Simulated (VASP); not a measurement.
# NbRh (P4/mmm) in VASP: a series of runs

The runs below take NbRh through electric field gradients, with LDA, PBE.

Everything below comes from runs of VASP 6.6.1. Logs are shortened: lines on timing, memory, paths and dates and some standing lists are left out, and cuts for length are marked.

## Step 1: The crystal as given

The structure is tetragonal, space group P4/mmm (No. 123). The conventional cell has a = 2.842 Å, b = 2.842 Å, c = 3.809 Å, α = 90.00°, β = 90.00°, γ = 90.00°. Nb (site symmetry 4/mmm) is surrounded by 8 Rh at 2.77 Å and 4 Nb at 2.84 Å. Around Rh (site symmetry 4/mmm) lie 8 Nb at 2.77 Å and 4 Rh at 2.84 Å.

## Step 2: Electric field gradients, LDA

The input, INCAR:

```
SYSTEM = NbRh
  PREC = Accurate
  ENCUT = 520
  EDIFF = 1E-8
  ISMEAR = -1
  SIGMA = 0.05
  LREAL = .False.
  LASPH = .True.
  NELM = 100
  ALGO = Fast
  ISIF = 2
  LWAVE = .False.
  LCHARG = .False.
  GGA = CA
  LEFG = .True.
  NBANDS = 21
```

The input, KPOINTS:

```
Automatic mesh
0
Gamma
  13 13 10
  0 0 0
```

The input, POSCAR:

```
NbRh
1.0
    2.8420000000      0.0000000000      0.0000000000
    0.0000000000      2.8420000000      0.0000000000
    0.0000000000      0.0000000000      3.8090000000
Nb Rh
1 1
Direct
    0.0000000000      0.0000000000      0.0000000000
    0.5000000000      0.5000000000      0.5000000000
```

Potentials or basis: VASP PAW LDA potentials, release 64 (Nb_sv, Rh_pv).

On the command line:

```
cat potpaw_LDA.64/Nb_sv/POTCAR potpaw_LDA.64/Rh_pv/POTCAR > POTCAR
mpirun -np 1 vasp_std > vasp.out
```

OUTCAR:

```text
SYSTEM = NbRh
   PREC = Accurate
   ENCUT = 520
   EDIFF = 1E-8
   ISMEAR = -1
   LREAL = .False.
   LASPH = .True.
   NELM = 100
   ISIF = 2
   GGA = CA

 ion  position               nearest neighbor table
   1  0.000  0.000  0.000-   2 2.77   2 2.77   2 2.77   2 2.77   2 2.77   2 2.77   2 2.77   2 2.77

   2  0.500  0.500  0.500-   1 2.77   1 2.77   1 2.77   1 2.77   1 2.77   1 2.77   1 2.77   1 2.77

  LATTYP: Found a simple tetragonal cell.
 ALAT       =     2.8420000000
 C/A-ratio  =     1.3402533427

  Lattice vectors:

 A1 = (   2.8420000000,   0.0000000000,   0.0000000000)
 A2 = (   0.0000000000,   2.8420000000,   0.0000000000)
 A3 = (   0.0000000000,   0.0000000000,   3.8090000000)

Analysis of symmetry for initial positions (statically):
=====================================================================
 Subroutine PRICEL returns:
 Original cell was already a primitive cell.

 Routine SETGRP: Setting up the symmetry group for a
 simple tetragonal supercell.

 Subroutine GETGRP returns: Found 16 space group operations
 (whereof 16 operations were pure point group operations)
 out of a pool of 16 trial point group operations.

The static configuration has the point symmetry D_4h.

Analysis of symmetry for dynamics (positions and initial velocities):
=====================================================================
 Subroutine PRICEL returns:
 Original cell was already a primitive cell.

 Routine SETGRP: Setting up the symmetry group for a
 simple tetragonal supercell.

 Subroutine GETGRP returns: Found 16 space group operations
 (whereof 16 operations were pure point group operations)
 out of a pool of 16 trial point group operations.

The dynamic configuration has the point symmetry D_4h.

 Subroutine INISYM returns: Found 16 space group operations
 (whereof 16 operations are pure point group operations),
 and found     1 'primitive' translations

----------------------------------------------------------------------------------------

                                     Primitive cell

  volume of cell :      30.7652

  direct lattice vectors                    reciprocal lattice vectors
     2.842000000  0.000000000  0.000000000     0.351864884  0.000000000  0.000000000
     0.000000000  2.842000000  0.000000000     0.000000000  0.351864884  0.000000000
     0.000000000  0.000000000  3.809000000     0.000000000  0.000000000  0.262536099

  length of vectors
     2.842000000  2.842000000  3.809000000     0.351864884  0.351864884  0.262536099

  position of ions in fractional coordinates (direct lattice)
     0.000000000  0.000000000  0.000000000
     0.500000000  0.500000000  0.500000000

  ion indices of the primitive-cell ions
   primitive index   ion index
                 1           1
                 2           2

----------------------------------------------------------------------------------------

 KPOINTS: Automatic mesh

Automatic generation of k-mesh.
 Grid dimensions read from file:
 generate k-points for:   13   13   10

 Generating k-lattice:

  Cartesian coordinates                     Fractional coordinates (reciprocal lattice)
     0.027066530  0.000000000  0.000000000     0.076923077  0.000000000  0.000000000
     0.000000000  0.027066530  0.000000000     0.000000000  0.076923077  0.000000000
     0.000000000  0.000000000  0.026253610     0.000000000  0.000000000  0.100000000

  Length of vectors
     0.027066530  0.027066530  0.026253610

  Shift w.r.t. Gamma in fractional coordinates (k-lattice)
     0.000000000  0.000000000  0.000000000

 Subroutine IBZKPT returns following result:
 ===========================================

 Found    168 irreducible k-points:

 Following reciprocal coordinates:
            Coordinates               Weight
  0.000000  0.000000  0.000000      1.000000
  0.076923  0.000000  0.000000      4.000000
  0.153846  0.000000  0.000000      4.000000
  0.230769  0.000000  0.000000      4.000000
  0.307692  0.000000  0.000000      4.000000
  0.384615  0.000000  0.000000      4.000000
[... 16 lines left out ...]
  0.307692  0.307692  0.000000      4.000000
  0.384615  0.307692  0.000000      8.000000
 [... further k-points ...]
   k-points           NKPTS =    168   k-points in BZ     NKDIM =    168   number of bands    NBANDS=     21
   number of dos      NEDOS =    301   number of ions     NIONS =      2
   total plane-waves  NPLWV =  16128
   dimension x,y,z NGX =    24 NGY =   24 NGZ =   28
   dimension x,y,z NGXF=    48 NGYF=   48 NGZF=   56
   ions per type =               1   1
   NGX,Y,Z   is equivalent  to a cutoff of  14.04, 14.04, 12.22 a.u.
   NGXF,Y,Z  is equivalent  to a cutoff of  28.08, 28.08, 24.44 a.u.
 SYSTEM =  NbRh
   PREC   = accura    normal or accurate (medium, high low for compatibility)
   ISTART =      0    job   : 0-new  1-cont  2-samecut
   ICHARG =      2    charge: 1-file 2-atom 10-const
   ISPIN  =      1    spin polarized calculation?
   LNONCOLLINEAR =      F non collinear calculations
   LSORBIT =      F    spin-orbit coupling
   LASPH  =      T    aspherical Exc in radial PAW
   ENCUT  =  520.0 eV  38.22 Ry    6.18 a.u.   5.28  5.28  7.08*2*pi/ulx,y,z
   NELM   =    100;   NELMIN=  2; NELMDL= -5     # of ELM steps
   EDIFF  = 0.1E-07   stopping-criterion for ELM
   LREAL  =      F    real-space projection
   EDIFFG = 0.1E-06   stopping-criterion for IOM
   NSW    =      0    number of steps for IOM
   IBRION =     -1    ionic relax: 0-MD 1-quasi-New 2-CG
   NFREE  =      0    steps in history (QN), initial steepest desc. (CG)
   ISIF   =      2    stress and relaxation
   ISYM   =      2    0-nonsym 1-usesym 2-fastsym
   POTIM  = 0.5000    time-step for ionic-motion
   TEBEG  =    0.0;   TEEND  =   0.0 temperature during run
   PSTRESS=    0.0 pullay stress
   NELECT =      28.0000    total number of electrons
   NUPDOWN=      -1.0000    fix difference up-down
   EMIN   =  10.00;   EMAX   =-10.00  energy-range for DOS
   EFERMI =   0.00;   METHOD = LEGACY
   ISMEAR =    -1;   SIGMA  =   0.05  broadening in eV -4-tet -1-fermi 0-gaus
   EFERMI_NEDOS =   21; number of points for ismear=-14 and -15
   IALGO  =     68    algorithm
   IMIX   =      4    mixing-type and parameters
     AMIX     =   0.40;   BMIX     =  1.00
     AMIX_MAG =   1.60;   BMIX_MAG =  1.00
  volume/ion in A,a.u.               =      15.38       103.81
  Fermi-wavevector in a.u.,A,eV,Ry     =   1.586504  2.998058 34.245789  2.516995
  Thomas-Fermi vector in A             =   2.685805
   LORBIT       =      0    0 simple, 1 ext, 2 COOP (PROOUT), +10 PAW based schemes
   GGA     = CA    functional components
   LHFCALC =     F    Hartree Fock is set to
   AEXX    =    0.0000 exact exchange contribution
   IVDW    =     0    specifies the selected vdW correction
   LEPSILON=     F    determine dielectric tensor
   LRPA    =     F    only Hartree local field effects (RPA)
 non-spin polarized calculation
 RMM-DIIS sequential band-by-band and
  energy-cutoff  :      520.00
  volume of cell :       30.77
 maximum number of plane-waves:       844
 NGX is ok and might be reduce to    24
   NGX = 11   NGY = 11   NGZ = 15

 number of electron      27.9999998 magnetization

 Free energy of the ion-electron system (eV)
  ---------------------------------------------------
  ext. energy  EPLUGINS =         0.00000000
  ---------------------------------------------------
  free energy    TOTEN  =       -20.79579927 eV

  energy without entropy =      -20.78208547  energy(sigma->0) =      -20.78894237

 E-fermi :  11.9640     XC(G=0): -13.6117

 val. band max:       11.9610772541   @ k =   0.2308   0.0769   0.2000
 cond. band min:      11.9678092847   @ k =   0.4615   0.0000   0.3000
 fundamental gap:      0.0067320306
 Fermi energy:        11.9639865850

 k-point     1 :       0.0000    0.0000    0.0000
  band No.  band energies     occupation
      1     -42.6412      2.00000
      2     -34.3382      2.00000
      3     -34.1259      2.00000
      4     -34.1259      2.00000
      5     -18.8766      2.00000
      6     -18.3309      2.00000
[... 13 lines left out ...]
     20      23.8990      0.00000
     21      23.8990      0.00000

 k-point     2 :       0.0769    0.0000    0.0000
  band No.  band energies     occupation
      1     -42.6348      2.00000
      2     -34.3365      2.00000
      3     -34.1388      2.00000
      4     -34.1247      2.00000
      5     -18.8722      2.00000
      6     -18.3930      2.00000
[... 13 lines left out ...]
     20      23.3222      0.00000
     21      24.3220      0.00000

 k-point     3 :       0.1538    0.0000    0.0000
  band No.  band energies     occupation
      1     -42.6171      2.00000
      2     -34.3317      2.00000
      3     -34.1745      2.00000
      4     -34.1214      2.00000
      5     -18.8600      2.00000
      6     -18.5624      2.00000
[... 13 lines left out ...]
     20      22.0308      0.00000
     21      25.4317      0.00000

 k-point     4 :       0.2308    0.0000    0.0000
  band No.  band energies     occupation
      1     -42.5920      2.00000
      2     -34.3251      2.00000
      3     -34.2244      2.00000
      4     -34.1168      2.00000
      5     -18.8428      2.00000
      6     -18.7951      2.00000
[... 13 lines left out ...]
     20      21.1960      0.00000
     21      25.8662      0.00000

 k-point     5 :       0.3077    0.0000    0.0000
  band No.  band energies     occupation
      1     -42.5651      2.00000
      2     -34.3180      2.00000
      3     -34.2771      2.00000
      4     -34.1118      2.00000
      5     -19.0349      2.00000
      6     -18.8244      2.00000
[... 13 lines left out ...]
     20      22.9429      0.00000
     21      25.2183      0.00000
[... 382 lines left out ...]
     20      24.3156      0.00000
     21      24.6733      0.00000

 k-point    22 :       0.4615    0.2308    0.0000
  band No.  band energies     occupation
      1     -42.4792      2.00000
      2     -34.3382      2.00000
      3     -34.2982      2.00000
      4     -34.2066      2.00000
      5     -19.2637      2.00000
      6     -18.7455      2.00000
[... 13 lines left out ...]
     20      24.5304      0.00000
     21      25.7833      0.00000

 k-point    23 :       0.3077    0.3077    0.0000
  band No.  band energies     occupation
      1     -42.4873      2.00000
      2     -34.3005      2.00000
      3     -34.2669      2.00000
      4     -34.2646      2.00000
      5     -18.9568      2.00000
      6     -18.9210      2.00000
[... 13 lines left out ...]
     20      23.4604      0.00000
     21      23.9696      0.00000

 k-point    24 :       0.3846    0.3077    0.0000
  band No.  band energies     occupation
      1     -42.4644      2.00000
      2     -34.3100      2.00000
      3     -34.2954      2.00000
      4     -34.2625      2.00000
      5     -19.1233      2.00000
      6     -18.9100      2.00000
[... 13 lines left out ...]
     20      23.8306      0.00000
     21      24.4335      0.00000

 [... further k-points ...]

------------------------ aborting loop because EDIFF is reached ----------------------------------------

  FORCE on cell =-STRESS in cart. coord.  units (eV):
  Direction    XX          YY          ZZ          XY          YZ          ZX
  --------------------------------------------------------------------------------------
  -------------------------------------------------------------------------------------
  Total       -1.1641229     -1.1641229     -0.7586770      0.0000000      0.0000000     -0.0000000
  in kB      -60.6247979    -60.6247979    -39.5101246      0.0000000      0.0000000     -0.0000000
  external PRESSURE =     -53.5865734 kB  Pullay stress =       0.0000000 kB

 VOLUME and BASIS-vectors are now :
 -----------------------------------------------------------------------------
  energy-cutoff  :      520.00
  volume of cell :       30.77
      direct lattice vectors                 reciprocal lattice vectors
     2.842000000  0.000000000  0.000000000     0.351864884  0.000000000  0.000000000
     0.000000000  2.842000000  0.000000000     0.000000000  0.351864884  0.000000000
     0.000000000  0.000000000  3.809000000     0.000000000  0.000000000  0.262536099

 POSITION                                       TOTAL-FORCE (eV/Angst)
 -----------------------------------------------------------------------------------
      0.00000      0.00000      0.00000         0.000000      0.000000      0.000000
      1.42100      1.42100      1.90450         0.000000      0.000000      0.000000
 -----------------------------------------------------------------------------------
    total drift:                                0.000000      0.000000     -0.000000

  FREE ENERGIE OF THE ION-ELECTRON SYSTEM (eV)
  ---------------------------------------------------
  free  energy   TOTEN  =       -20.7957992654 eV

  energy  without entropy=      -20.7820854746  energy(sigma->0) =      -20.78894237

 Electric field gradients (V/A^2)
---------------------------------------------------------------------
 ion       V_xx      V_yy      V_zz      V_xy      V_xz      V_yz
---------------------------------------------------------------------
   1       7.218     7.218   -14.437    -0.000     0.000    -0.000
   2     -10.773   -10.773    21.546    -0.000     0.000    -0.000
---------------------------------------------------------------------

 Electric field gradients after diagonalization (V/A^2)
 (convention: |V_zz| > |V_xx| > |V_yy|)
----------------------------------------------------------------------
 ion       V_xx      V_yy      V_zz     asymmetry (V_yy - V_xx)/ V_zz
----------------------------------------------------------------------
   1       7.218     7.218   -14.437       0.000
   2     -10.773   -10.773    21.546       0.000
----------------------------------------------------------------------

           NMR quadrupolar parameters

 Cq : quadrupolar parameter    Cq=e*Q*V_zz/h
 eta: asymmetry parameters     (V_yy - V_xx)/ V_zz
 Q  : nuclear electric quadrupole moment in mb (millibarn)
----------------------------------------------------------------------
 ion       Cq(MHz)       eta       Q (mb)
----------------------------------------------------------------------
   1      -0.035       0.000       1.000
   2       0.052       0.000       1.000
----------------------------------------------------------------------
```

Wall time 3.9 min (1 thread of Intel Xeon Platinum 8259CL at 2.50GHz (Skylake/Cascade Lake), shared host); peak memory 0.22 GiB.

What came out:

| Property | Result |
| --- | --- |
| Free energy | -20.7958 eV |
| Pressure | -5.4 GPa |
| Band gap on the k mesh | none (metal or under the smearing width) |

Stress tensor (GPa, compression positive):
```
-6.06  0.00  0.00
 0.00 -6.06  0.00
 0.00  0.00 -3.95
```

Levels at points of the mesh, in eV from the Fermi level:
| k point | band 11 | band 12 | band 13 | band 14 | band 15 | band 16 | band 17 | band 18 |
| --- | --- | --- | --- | --- | --- | --- | --- | --- |
| (0.00, 0.00, 0.00) | -2.32 | -2.32 | -0.98 | -0.74 | 1.15 | 4.13 | 4.13 | 4.35 |
| (0.00, 0.00, 0.50) | -2.49 | -1.58 | -1.58 | -1.53 | -0.56 | 1.23 | 1.87 | 1.87 |

Electric field gradients, principal values (V/Å²):
```tsv
atom	Vxx	Vyy	Vzz
1 Nb	7.218	7.218	-14.437
2 Rh	-10.773	-10.773	21.546
```

(Part 1 of 2 ends here.)
